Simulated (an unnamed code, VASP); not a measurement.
**ZrTiNb in VASP and in the unnamed code**

File INCAR:

```
ALGO = Normal
EDIFF = 1E-6
ENCUT = 520
ISIF = 2
ISMEAR = 0
LASPH = True
LCHARG = False
LREAL = False
LWAVE = False
NBANDS = 26
NELM = 100
PREC = Accurate
SIGMA = 0.1
```

File KPOINTS:

```
k-points
0
Gamma
  6 6 6
```

The input POSCAR:

```
ZrTiNb
1.0
    0.0000000000      2.3455140000      7.2434300000
    1.7266090000      0.0000000000      7.2434300000
    1.7266090000      2.3455140000      0.0000000000
Zr Ti Nb
1 1 1
Direct
    0.3340770000      0.3340770000      0.6659230000
    0.6574740000      0.6574740000      0.3425260000
    0.0084500000      0.0084500000      0.9915500000
```

Input for the unnamed code:

```yaml
crystal:
  lattice:
    - [0.0, 2.345514, 7.24343]
    - [1.726609, 0.0, 7.24343]
    - [1.726609, 2.345514, 0.0]
  atoms:
    - { symbol: Zr, position: [0.334077, 0.334077, 0.665923] }
    - { symbol: Ti, position: [0.657474, 0.657474, 0.342526] }
    - { symbol: Nb, position: [0.00845, 0.00845, 0.99155] }
basis:
  ecutwfc: 420
kpoints:
  mp_grid: { grid: [6, 6, 6] }
hamiltonian:
  xc: lda
scf:
  occupations: { method: gaussian, width: 0.1 }
output:
  forces: true
  stress: true
  eigenvalues: true
```

The cell comes from a database or a generator and needn't be the stable form of this composition.

Alike in both runs: task single point; functional LDA; k mesh 6 × 6 × 6; occupations gaussian, width 0.1 eV; no spin polarisation.

```csv
,VASP,unnamed code
version,VASP 6.6.1,unnamed code
potentials or method,"VASP PAW LDA potentials, release 64 (Zr_sv, Ti_sv, Nb_sv)","scalar-relativistic, plane waves, PAW"
plane-wave cutoff (eV),520,420
valence electrons in the cell,37,37
```

```tsv
	VASP	unnamed code	unnamed code less VASP
gap on the k mesh at the Fermi level (eV)	none	none	-
pressure (GPa)	-9.4	-9.4	+0.02
largest component of the traceless stress (GPa)	0.65	0.67	+0.015
rms of the force components (eV/Å)	0.050	0.050	+0.0004
```

Atom by atom the forces differ by 0.000 eV/Å (rms over components). A gap of «none» marks a metal or a gap that the smearing closes.

Caveats: the k mesh is coarse (spacing up to 0.38 Å⁻¹), so the values aren't converged.
